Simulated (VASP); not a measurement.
# MgSi32 (a cell with a defect) in VASP: notebook

Runs on MgSi32 (a cell with a defect). Level: PBE. Tasks: single point.

Everything below comes from runs of VASP 6.6.1. Logs are shortened: lines on timing, memory, paths and dates and some standing lists are left out, and cuts for length are marked.

**1. The cell of the first run**

The cell holds a defect, 33 atoms: a = 9.474 Å, b = 9.474 Å, c = 9.474 Å, α = 109.47°, β = 109.47°, γ = 109.47°.

**2. Single point, PBE**

INCAR reads:

```
PREC = Accurate ; ENCUT = 520
EDIFF = 1E-6 ; ISMEAR = -1
SIGMA = 0.01 ; LREAL = Auto
LASPH = T ; NELM = 120
ALGO = Normal ; ISIF = 2
LWAVE = F ; LCHARG = T
GGA = PE ; LELF = T
LVHAR = T ; NBANDS = 87
GGA_COMPAT = F
```

KPOINTS reads:

```
Automatic mesh
0
Gamma
  1 1 1
```

POSCAR reads:

```
MgSi32
1.0
   -5.4697269702      5.4697269702      5.4697269702
    5.4697269702     -5.4697269702      5.4697269702
    5.4697269702      5.4697269702     -5.4697269702
Si Mg
32 1
Direct
    0.0013747349     -0.0000390379      0.2470692012
   -0.0019440114      0.2467958299     -0.0032483686
   -0.0019784057      0.4981950181      0.7452365843
    0.0013677742      0.7485941871      0.4984502000
    0.2483438812     -0.0000808080      0.0000365552
    0.2527977413      0.2512713111      0.7497825532
    0.2484036121      0.5015219735      0.4984215776
    0.2354241346      0.7356465828      0.2340920164
    0.4996599369     -0.0002230293      0.7623890839
    0.4996221916      0.2637815143      0.4982691925
    0.4997881706      0.5015969902      0.2470285611
    0.4997618944      0.7484931538      0.0001017372
    0.7635827623     -0.0002038732      0.4983537046
    0.7511741983      0.2513706238      0.2516191429
    0.7465938240      0.4981230073     -0.0033621618
    0.7511209332      0.7529807818      0.7498269471
    0.0144534727     -0.0000120462      0.4985218075
   -0.0002698785      0.2499255266      0.2484473605
   -0.0152124450      0.4849473505     -0.0165249913
   -0.0002569817      0.7499022629      0.7484144955
    0.2492160364     -0.0000858393      0.2479459742
    0.2498016823      0.2499679899     -0.0015380914
    0.2497439201      0.4999172239      0.7484316407
    0.2492040476      0.7494031724      0.4984117681
    0.4998173445     -0.0000357224      0.0130919209
    0.4996281288      0.2502093767      0.7486758889
    0.4998023782      0.5146289113      0.4984776485
    0.4997110122      0.7494667606      0.2480161116
    0.7501734221     -0.0001121871      0.7488797744
    0.7500860093      0.2502585225      0.4984778968
    0.7497558163      0.4999301818      0.2484128720
    0.7497818772      0.7499090579     -0.0015300030
    0.4994062214     -0.0003811162      0.4982846007
```

Potentials or basis: VASP PAW PBE potentials, release 64 (Si, Mg).

On the command line:

```bash
> cat potpaw_PBE.64/Si/POTCAR potpaw_PBE.64/Mg/POTCAR > POTCAR
> mpirun -np 1 vasp_gam > vasp.out
```

OUTCAR:

```text
PREC = Accurate
   ENCUT = 520
   EDIFF = 1E-6
   ISMEAR = -1
   LREAL = Auto
   LASPH = T
   NELM = 120
   ISIF = 2
   GGA = PE

 ion  position               nearest neighbor table
   1  0.001  1.000  0.247-  17 2.34  21 2.35  18 2.37  32 2.37
   2  0.998  0.247  0.997-  19 2.34  29 2.35  18 2.37  22 2.37
   3  0.998  0.498  0.745-  19 2.34  30 2.35  20 2.37  23 2.37
   4  0.001  0.749  0.498-  17 2.34  24 2.35  20 2.37  31 2.37
   5  0.248  1.000  0.000-  25 2.34  21 2.35  20 2.37  22 2.37
   6  0.253  0.251  0.750-  17 2.34  26 2.35  22 2.37  23 2.37
   7  0.248  0.502  0.498-  27 2.34  24 2.35  18 2.37  23 2.37
   8  0.235  0.736  0.234-  19 2.37  28 2.42  21 2.42  24 2.42  33 2.50
   9  0.500  1.000  0.762-  25 2.37  24 2.42  29 2.42  26 2.42  33 2.50
  10  0.500  0.264  0.498-  27 2.38  21 2.42  30 2.42  26 2.42  33 2.50
  11  0.500  0.502  0.247-  27 2.34  28 2.35  22 2.37  31 2.37
  12  0.500  0.748  0.000-  25 2.34  28 2.35  23 2.37  32 2.37
  13  0.764  1.000  0.498-  17 2.38  28 2.42  30 2.42  29 2.42  33 2.50
  14  0.751  0.251  0.252-  25 2.34  30 2.35  18 2.37  31 2.37
  15  0.747  0.498  0.997-  19 2.34  26 2.35  32 2.37  31 2.37
  16  0.751  0.753  0.750-  27 2.34  29 2.35  32 2.37  20 2.37
  17  0.014  1.000  0.499-   6 2.34   4 2.34   1 2.34  13 2.38
  18  1.000  0.250  0.248-   1 2.37   7 2.37   2 2.37  14 2.37
  19  0.985  0.485  0.983-  15 2.34   2 2.34   3 2.34   8 2.37
  20  1.000  0.750  0.748-   4 2.37   3 2.37   5 2.37  16 2.37
  21  0.249  1.000  0.248-   1 2.35   5 2.35  10 2.42   8 2.42  33 2.74
  22  0.250  0.250  0.998-  11 2.37   5 2.37   6 2.37   2 2.37
  23  0.250  0.500  0.748-   3 2.37  12 2.37   7 2.37   6 2.37
  24  0.249  0.749  0.498-   4 2.35   7 2.35   9 2.42   8 2.42  33 2.74
  25  0.500  1.000  0.013-  14 2.34   5 2.34  12 2.34   9 2.37
  26  0.500  0.250  0.749-   6 2.35  15 2.35  10 2.42   9 2.42  33 2.74
  27  0.500  0.515  0.498-  16 2.34   7 2.34  11 2.34  10 2.38
  28  0.500  0.749  0.248-  11 2.35  12 2.35  13 2.42   8 2.42  33 2.74
  29  0.750  1.000  0.749-  16 2.35   2 2.35  13 2.42   9 2.42  33 2.74
  30  0.750  0.250  0.498-   3 2.35  14 2.35  10 2.42  13 2.42  33 2.74
  31  0.750  0.500  0.248-  11 2.37  14 2.37   4 2.37  15 2.37
  32  0.750  0.750  0.998-   1 2.37  12 2.37  16 2.37  15 2.37
  33  0.499  1.000  0.498-   9 2.50   8 2.50  13 2.50  10 2.50  24 2.74  28 2.74  26 2.74  21 2.74
                            29 2.74  30 2.74

  LATTYP: Found a body centered cubic cell.
 ALAT       =    10.9394539404

  Lattice vectors:

 A1 = (  -5.4697269702,   5.4697269702,   5.4697269702)
 A2 = (   5.4697269702,  -5.4697269702,   5.4697269702)
 A3 = (   5.4697269702,   5.4697269702,  -5.4697269702)

Analysis of symmetry for initial positions (statically):
=====================================================================
 Subroutine PRICEL returns:
 Original cell was already a primitive cell.

 Routine SETGRP: Setting up the symmetry group for a
 body centered cubic supercell.

 Subroutine GETGRP returns: Found  1 space group operations
 (whereof  1 operations were pure point group operations)
 out of a pool of 48 trial point group operations.

The static configuration has the point symmetry C_1 .

Analysis of symmetry for dynamics (positions and initial velocities):
=====================================================================
 Subroutine PRICEL returns:
 Original cell was already a primitive cell.

 Routine SETGRP: Setting up the symmetry group for a
 body centered cubic supercell.

 Subroutine GETGRP returns: Found  1 space group operations
 (whereof  1 operations were pure point group operations)
 out of a pool of 48 trial point group operations.

The dynamic configuration has the point symmetry C_1 .

 Subroutine INISYM returns: Found  1 space group operations
 (whereof  1 operations are pure point group operations),
 and found     1 'primitive' translations

----------------------------------------------------------------------------------------

                                     Primitive cell

  volume of cell :     654.5713

  direct lattice vectors                    reciprocal lattice vectors
    -5.469726970  5.469726970  5.469726970     0.000000000  0.091412241  0.091412241
     5.469726970 -5.469726970  5.469726970     0.091412241  0.000000000  0.091412241
     5.469726970  5.469726970 -5.469726970     0.091412241  0.091412241  0.000000000

  length of vectors
     9.473845016  9.473845016  9.473845016     0.129276431  0.129276431  0.129276431

  position of ions in fractional coordinates (direct lattice)
     0.001374735  0.999960962  0.247069201
     0.998055989  0.246795830  0.996751631
     0.998021594  0.498195018  0.745236584
     0.001367774  0.748594187  0.498450200
     0.248343881  0.999919192  0.000036555
     0.252797741  0.251271311  0.749782553
[... 25 lines left out ...]
     0.749781877  0.749909058  0.998469997
     0.499406221  0.999618884  0.498284601

  ion indices of the primitive-cell ions
   primitive index   ion index
                 1           1
                 2           2
                 3           3
                 4           4
                 5           5
                 6           6
[... 25 lines left out ...]
                32          32
                33          33

----------------------------------------------------------------------------------------

 KPOINTS: Automatic mesh

Automatic generation of k-mesh.
 Grid dimensions read from file:
 generate k-points for:    1    1    1

 Generating k-lattice:

  Cartesian coordinates                     Fractional coordinates (reciprocal lattice)
     0.000000000  0.091412241  0.091412241     1.000000000  0.000000000  0.000000000
     0.091412241  0.000000000  0.091412241     0.000000000  1.000000000  0.000000000
     0.091412241  0.091412241  0.000000000     0.000000000  0.000000000  1.000000000

  Length of vectors
     0.129276431  0.129276431  0.129276431

  Shift w.r.t. Gamma in fractional coordinates (k-lattice)
     0.000000000  0.000000000  0.000000000

 Subroutine IBZKPT returns following result:
 ===========================================

 Found      1 irreducible k-points:

 Following reciprocal coordinates:
            Coordinates               Weight
  0.000000  0.000000  0.000000      1.000000
   k-points           NKPTS =      1   k-points in BZ     NKDIM =      1   number of bands    NBANDS=     87
   number of dos      NEDOS =    301   number of ions     NIONS =     33
   total plane-waves  NPLWV = 343000
   dimension x,y,z NGX =    70 NGY =   70 NGZ =   70
   dimension x,y,z NGXF=   140 NGYF=  140 NGZF=  140
   ions per type =              32   1
   NGX,Y,Z   is equivalent  to a cutoff of  12.28, 12.28, 12.28 a.u.
   NGXF,Y,Z  is equivalent  to a cutoff of  24.57, 24.57, 24.57 a.u.
 SYSTEM =  unknown system
   PREC   = accura    normal or accurate (medium, high low for compatibility)
   ISTART =      0    job   : 0-new  1-cont  2-samecut
   ICHARG =      2    charge: 1-file 2-atom 10-const
   ISPIN  =      1    spin polarized calculation?
   LNONCOLLINEAR =      F non collinear calculations
   LSORBIT =      F    spin-orbit coupling
   LASPH  =      T    aspherical Exc in radial PAW
   ENCUT  =  520.0 eV  38.22 Ry    6.18 a.u.  17.62 17.62 17.62*2*pi/ulx,y,z
   NELM   =    120;   NELMIN=  2; NELMDL= -5     # of ELM steps
   EDIFF  = 0.1E-05   stopping-criterion for ELM
   LREAL  =      T    real-space projection
   EDIFFG = 0.1E-04   stopping-criterion for IOM
   NSW    =      0    number of steps for IOM
   IBRION =     -1    ionic relax: 0-MD 1-quasi-New 2-CG
   NFREE  =      0    steps in history (QN), initial steepest desc. (CG)
   ISIF   =      2    stress and relaxation
   ISYM   =      2    0-nonsym 1-usesym 2-fastsym
   POTIM  = 0.5000    time-step for ionic-motion
   TEBEG  =    0.0;   TEEND  =   0.0 temperature during run
   PSTRESS=    0.0 pullay stress
   NELECT =     130.0000    total number of electrons
   NUPDOWN=      -1.0000    fix difference up-down
   EMIN   =  10.00;   EMAX   =-10.00  energy-range for DOS
   EFERMI =   0.00;   METHOD = LEGACY
   ISMEAR =    -1;   SIGMA  =   0.01  broadening in eV -4-tet -1-fermi 0-gaus
   EFERMI_NEDOS =   21; number of points for ismear=-14 and -15
   IALGO  =     38    algorithm
   IMIX   =      4    mixing-type and parameters
     AMIX     =   0.40;   BMIX     =  1.00
     AMIX_MAG =   1.60;   BMIX_MAG =  1.00
  volume/ion in A,a.u.               =      19.84       133.86
  Fermi-wavevector in a.u.,A,eV,Ry     =   0.955147  1.804966 12.412679  0.912306
  Thomas-Fermi vector in A             =   2.083958
   LORBIT       =      0    0 simple, 1 ext, 2 COOP (PROOUT), +10 PAW based schemes
   GGA     = PE    functional components
   LHFCALC =     F    Hartree Fock is set to
   AEXX    =    0.0000 exact exchange contribution
   IVDW    =     0    specifies the selected vdW correction
   LEPSILON=     F    determine dielectric tensor
   LRPA    =     F    only Hartree local field effects (RPA)
 non-spin polarized calculation
  energy-cutoff  :      520.00
  volume of cell :      654.57
 maximum number of plane-waves:      8775
 NGX is ok and might be reduce to    70
   NGX = 35   NGY = 35   NGZ = 35

 number of electron     130.0000004 magnetization

 Free energy of the ion-electron system (eV)
  ---------------------------------------------------
  ext. energy  EPLUGINS =         0.00000000
  ---------------------------------------------------
  free energy    TOTEN  =      -168.58413958 eV

  energy without entropy =     -168.58383655  energy(sigma->0) =     -168.58398806

 E-fermi :   6.2968     XC(G=0):  -9.4132

 val. band max:        6.2265050231   @ k =   0.0000   0.0000   0.0000
 cond. band min:       6.3772916993   @ k =   0.0000   0.0000   0.0000
 fundamental gap:      0.1507866761
 Fermi energy:         6.2968252728

 k-point     1 :       0.0000    0.0000    0.0000
  band No.  band energies     occupation
      1      -6.1142      2.00000
      2      -4.3014      2.00000
      3      -4.2174      2.00000
      4      -4.2170      2.00000
      5      -4.2148      2.00000
      6      -4.0895      2.00000
[... 69 lines left out ...]
     76       8.1090      0.00000
     77       8.1094      0.00000
 [bands above 77 left out]

------------------------ aborting loop because EDIFF is reached ----------------------------------------

  FORCE on cell =-STRESS in cart. coord.  units (eV):
  Direction    XX          YY          ZZ          XY          YZ          ZX
  --------------------------------------------------------------------------------------
  -------------------------------------------------------------------------------------
  Total        9.6249420      9.6211085      9.6352314      0.0313020      0.0608152      0.0570185
  in kB       23.5587242     23.5493410     23.5839092      0.0766172      0.1488558      0.1395627
  external PRESSURE =      23.5639914 kB  Pullay stress =       0.0000000 kB

 VOLUME and BASIS-vectors are now :
 -----------------------------------------------------------------------------
  energy-cutoff  :      520.00
  volume of cell :      654.57
      direct lattice vectors                 reciprocal lattice vectors
    -5.469726970  5.469726970  5.469726970     0.000000000  0.091412241  0.091412241
     5.469726970 -5.469726970  5.469726970     0.091412241  0.000000000  0.091412241
     5.469726970  5.469726970 -5.469726970     0.091412241  0.091412241  0.000000000

 POSITION                                       TOTAL-FORCE (eV/Angst)
 -----------------------------------------------------------------------------------
      6.81340     -4.11059      4.12563        -0.332498     -0.426393      0.327774
      1.34277      9.56115      1.35704        -0.332012      0.428532     -0.329975
      1.34233      6.81016      4.10766        -0.326784     -0.326649      0.426031
      6.81351     -1.36074      1.37570        -0.335875      0.332410     -0.428638
      4.11111     -4.11071      6.82746         0.329505     -0.420888     -0.330311
      4.09276      4.10946     -1.34399         0.437236      0.332456      0.333003
[... 25 lines left out ...]
      5.46205      5.46066      2.74154        -0.002434     -0.001885     -0.001830
      5.46151     -0.01055      5.47378        -0.001183      0.000446      0.006146
 -----------------------------------------------------------------------------------
    total drift:                                0.010156      0.017241     -0.008381

  FREE ENERGIE OF THE ION-ELECTRON SYSTEM (eV)
  ---------------------------------------------------
  free  energy   TOTEN  =      -168.5841395836 eV

  energy  without entropy=     -168.5838365462  energy(sigma->0) =     -168.58398806
```

Run time: 67 s. Hardware: 1 thread of AMD EPYC 9R45 (Zen 5), shared host; peak memory 0.58 GiB.

Results:

```
Free energy   : -168.5841 eV
Pressure      : 2.4 GPa
Largest force : 0.642 eV/Å
```

Forces in eV/Å, atoms in the order of the input:
```
Si  -0.332 -0.426  0.328
Si  -0.332  0.429 -0.330
Si  -0.327 -0.327  0.426
Si  -0.336  0.332 -0.429
Si   0.330 -0.421 -0.330
Si   0.437  0.332  0.333
Si   0.336 -0.336 -0.428
Si   0.073  0.073  0.065
Si  -0.062 -0.066  0.071
Si  -0.058  0.067 -0.060
Si  -0.425 -0.330  0.327
Si  -0.422  0.328 -0.327
Si   0.066 -0.056 -0.058
Si   0.326  0.326  0.426
Si   0.429 -0.335 -0.334
Si   0.329  0.436  0.331
Si   0.221 -0.233 -0.227
Si   0.004 -0.002  0.001
Si   0.223  0.226  0.229
Si   0.005 -0.004 -0.001
Si  -0.010 -0.429 -0.001
Si  -0.002 -0.003 -0.003
Si  -0.004  0.003  0.000
Si  -0.009 -0.005 -0.430
Si  -0.219 -0.218  0.214
Si   0.435  0.005  0.000
Si  -0.230  0.222 -0.224
Si  -0.432 -0.010 -0.004
Si  -0.001  0.424  0.001
Si  -0.005 -0.005  0.430
Si  -0.001  0.003  0.001
Si  -0.002 -0.002 -0.002
Mg  -0.001  0.000  0.006
```

Caveat: the k points lie up to 0.81 Å⁻¹ apart.

**3. Single point, PBE**

Edit INCAR of step 2 so:

```diff
@@ -8,2 +8,2 @@
 LVHAR = T ; NBANDS = 87
-GGA_COMPAT = F
+NELECT = 128.0 ; GGA_COMPAT = F
```

KPOINTS reads:

```
regular mesh
0
Gamma
  1 1 1
```

POSCAR reads:

```
MgSi32
1.0
   -5.4697269702      5.4697269702      5.4697269702
    5.4697269702     -5.4697269702      5.4697269702
    5.4697269702      5.4697269702     -5.4697269702
Si Mg
32 1
Direct
   -0.0003185063      0.0005407476      0.2487768753
    0.0028820952      0.2505359708      0.0021055046
    0.0031361135      0.5022261124      0.7504749860
   -0.0003087936      0.7489937938      0.5005628192
    0.2495561978      0.0005408819     -0.0011913626
    0.2514374667      0.2522949567      0.7523285603
    0.2495596262      0.4988491392      0.5003436173
    0.2371630321      0.7364694336      0.2362745906
    0.5013927461      0.0004927947      0.7647728296
    0.5013482363      0.2648724138      0.5005059514
    0.5013358603      0.4989581990      0.2487489504
    0.5013330606      0.7489559460     -0.0011963694
    0.7652666943      0.0004891933      0.5002505409
    0.7530936063      0.2524346892      0.2507156381
    0.7512767919      0.5021823112      0.0021570957
    0.7530392434      0.7506152928      0.7522277088
    0.0120985117      0.0007040195      0.5005607865
    0.0012168072      0.2504979292      0.2504224194
   -0.0094057416      0.4898765408     -0.0102661494
    0.0013171710      0.7504794091      0.7504939343
    0.2475226172      0.0006988957      0.2466397435
    0.2512690852      0.2505748536      0.0005772788
    0.2514792819      0.5005861608      0.7504739943
    0.2473576378      0.7466675586      0.5004699261
    0.5013910285      0.0007502220      0.0114300622
    0.5013261816      0.2544519761      0.7544102844
    0.5013542476      0.5114574444      0.5004502733
    0.5011707037      0.7466587739      0.2464832384
    0.7552616523      0.0005545352      0.7542493164
    0.7552489917      0.2544949946      0.5006046507
    0.7513886553      0.5006893483      0.2505552714
    0.7512913938      0.7505396993      0.0005345141
    0.5011663981      0.0006648587      0.5007606589
```

Potentials or basis: VASP PAW PBE potentials, release 64 (Si, Mg).

On the command line:

```bash
> cat potpaw_PBE.64/Si/POTCAR potpaw_PBE.64/Mg/POTCAR > POTCAR
> mpirun -np 1 vasp_gam > vasp.out
```

It took 60 s on 1 thread of AMD EPYC 9R45 (Zen 5), shared host; peak memory 0.6 GiB.

It converged, with:

- Free energy: -181.1098 eV
- Largest force: 0.098 eV/Å

Forces on the atoms (eV/Å):
```
Si  -0.053 -0.045  0.055
Si  -0.057  0.048 -0.056
Si  -0.059 -0.057  0.044
Si  -0.054  0.053 -0.047
Si   0.055 -0.046 -0.056
Si   0.049  0.053  0.057
Si   0.058 -0.056 -0.046
Si   0.062  0.057  0.051
Si  -0.052 -0.057  0.054
Si  -0.052  0.056 -0.055
Si  -0.046 -0.059  0.057
Si  -0.043  0.058 -0.059
Si   0.052 -0.047 -0.053
Si   0.056  0.056  0.044
Si   0.045 -0.060 -0.055
Si   0.059  0.048  0.058
Si   0.020 -0.025 -0.025
Si  -0.002  0.002  0.002
Si   0.024  0.022  0.022
Si   0.001 -0.002  0.003
Si   0.000 -0.055 -0.001
Si  -0.002  0.000  0.002
Si  -0.001 -0.004  0.000
Si   0.000  0.003 -0.054
Si  -0.024 -0.024  0.020
Si   0.054  0.002 -0.001
Si  -0.020  0.022 -0.027
Si  -0.060  0.001  0.003
Si   0.003  0.059 -0.005
Si   0.003 -0.004  0.056
Si  -0.001  0.002  0.002
Si  -0.002  0.001  0.003
Mg  -0.011 -0.003  0.009
```

Levels at points of the mesh, in eV from the Fermi level:
| k point | band 61 | band 62 | band 63 | band 64 | band 65 | band 66 | band 67 | band 68 |
| --- | --- | --- | --- | --- | --- | --- | --- | --- |
| (0.00, 0.00, 0.00) | -1.40 | -0.21 | -0.21 | -0.21 | 0.20 | 0.42 | 0.42 | 0.43 |

Caveat: the k points lie up to 0.81 Å⁻¹ apart; the cell carries a net charge on a neutralising background, which shifts energy and pressure; the cell is charged against a uniform background, so pressure and absolute levels hang on convention.

(Part 1 of 2 ends here.)
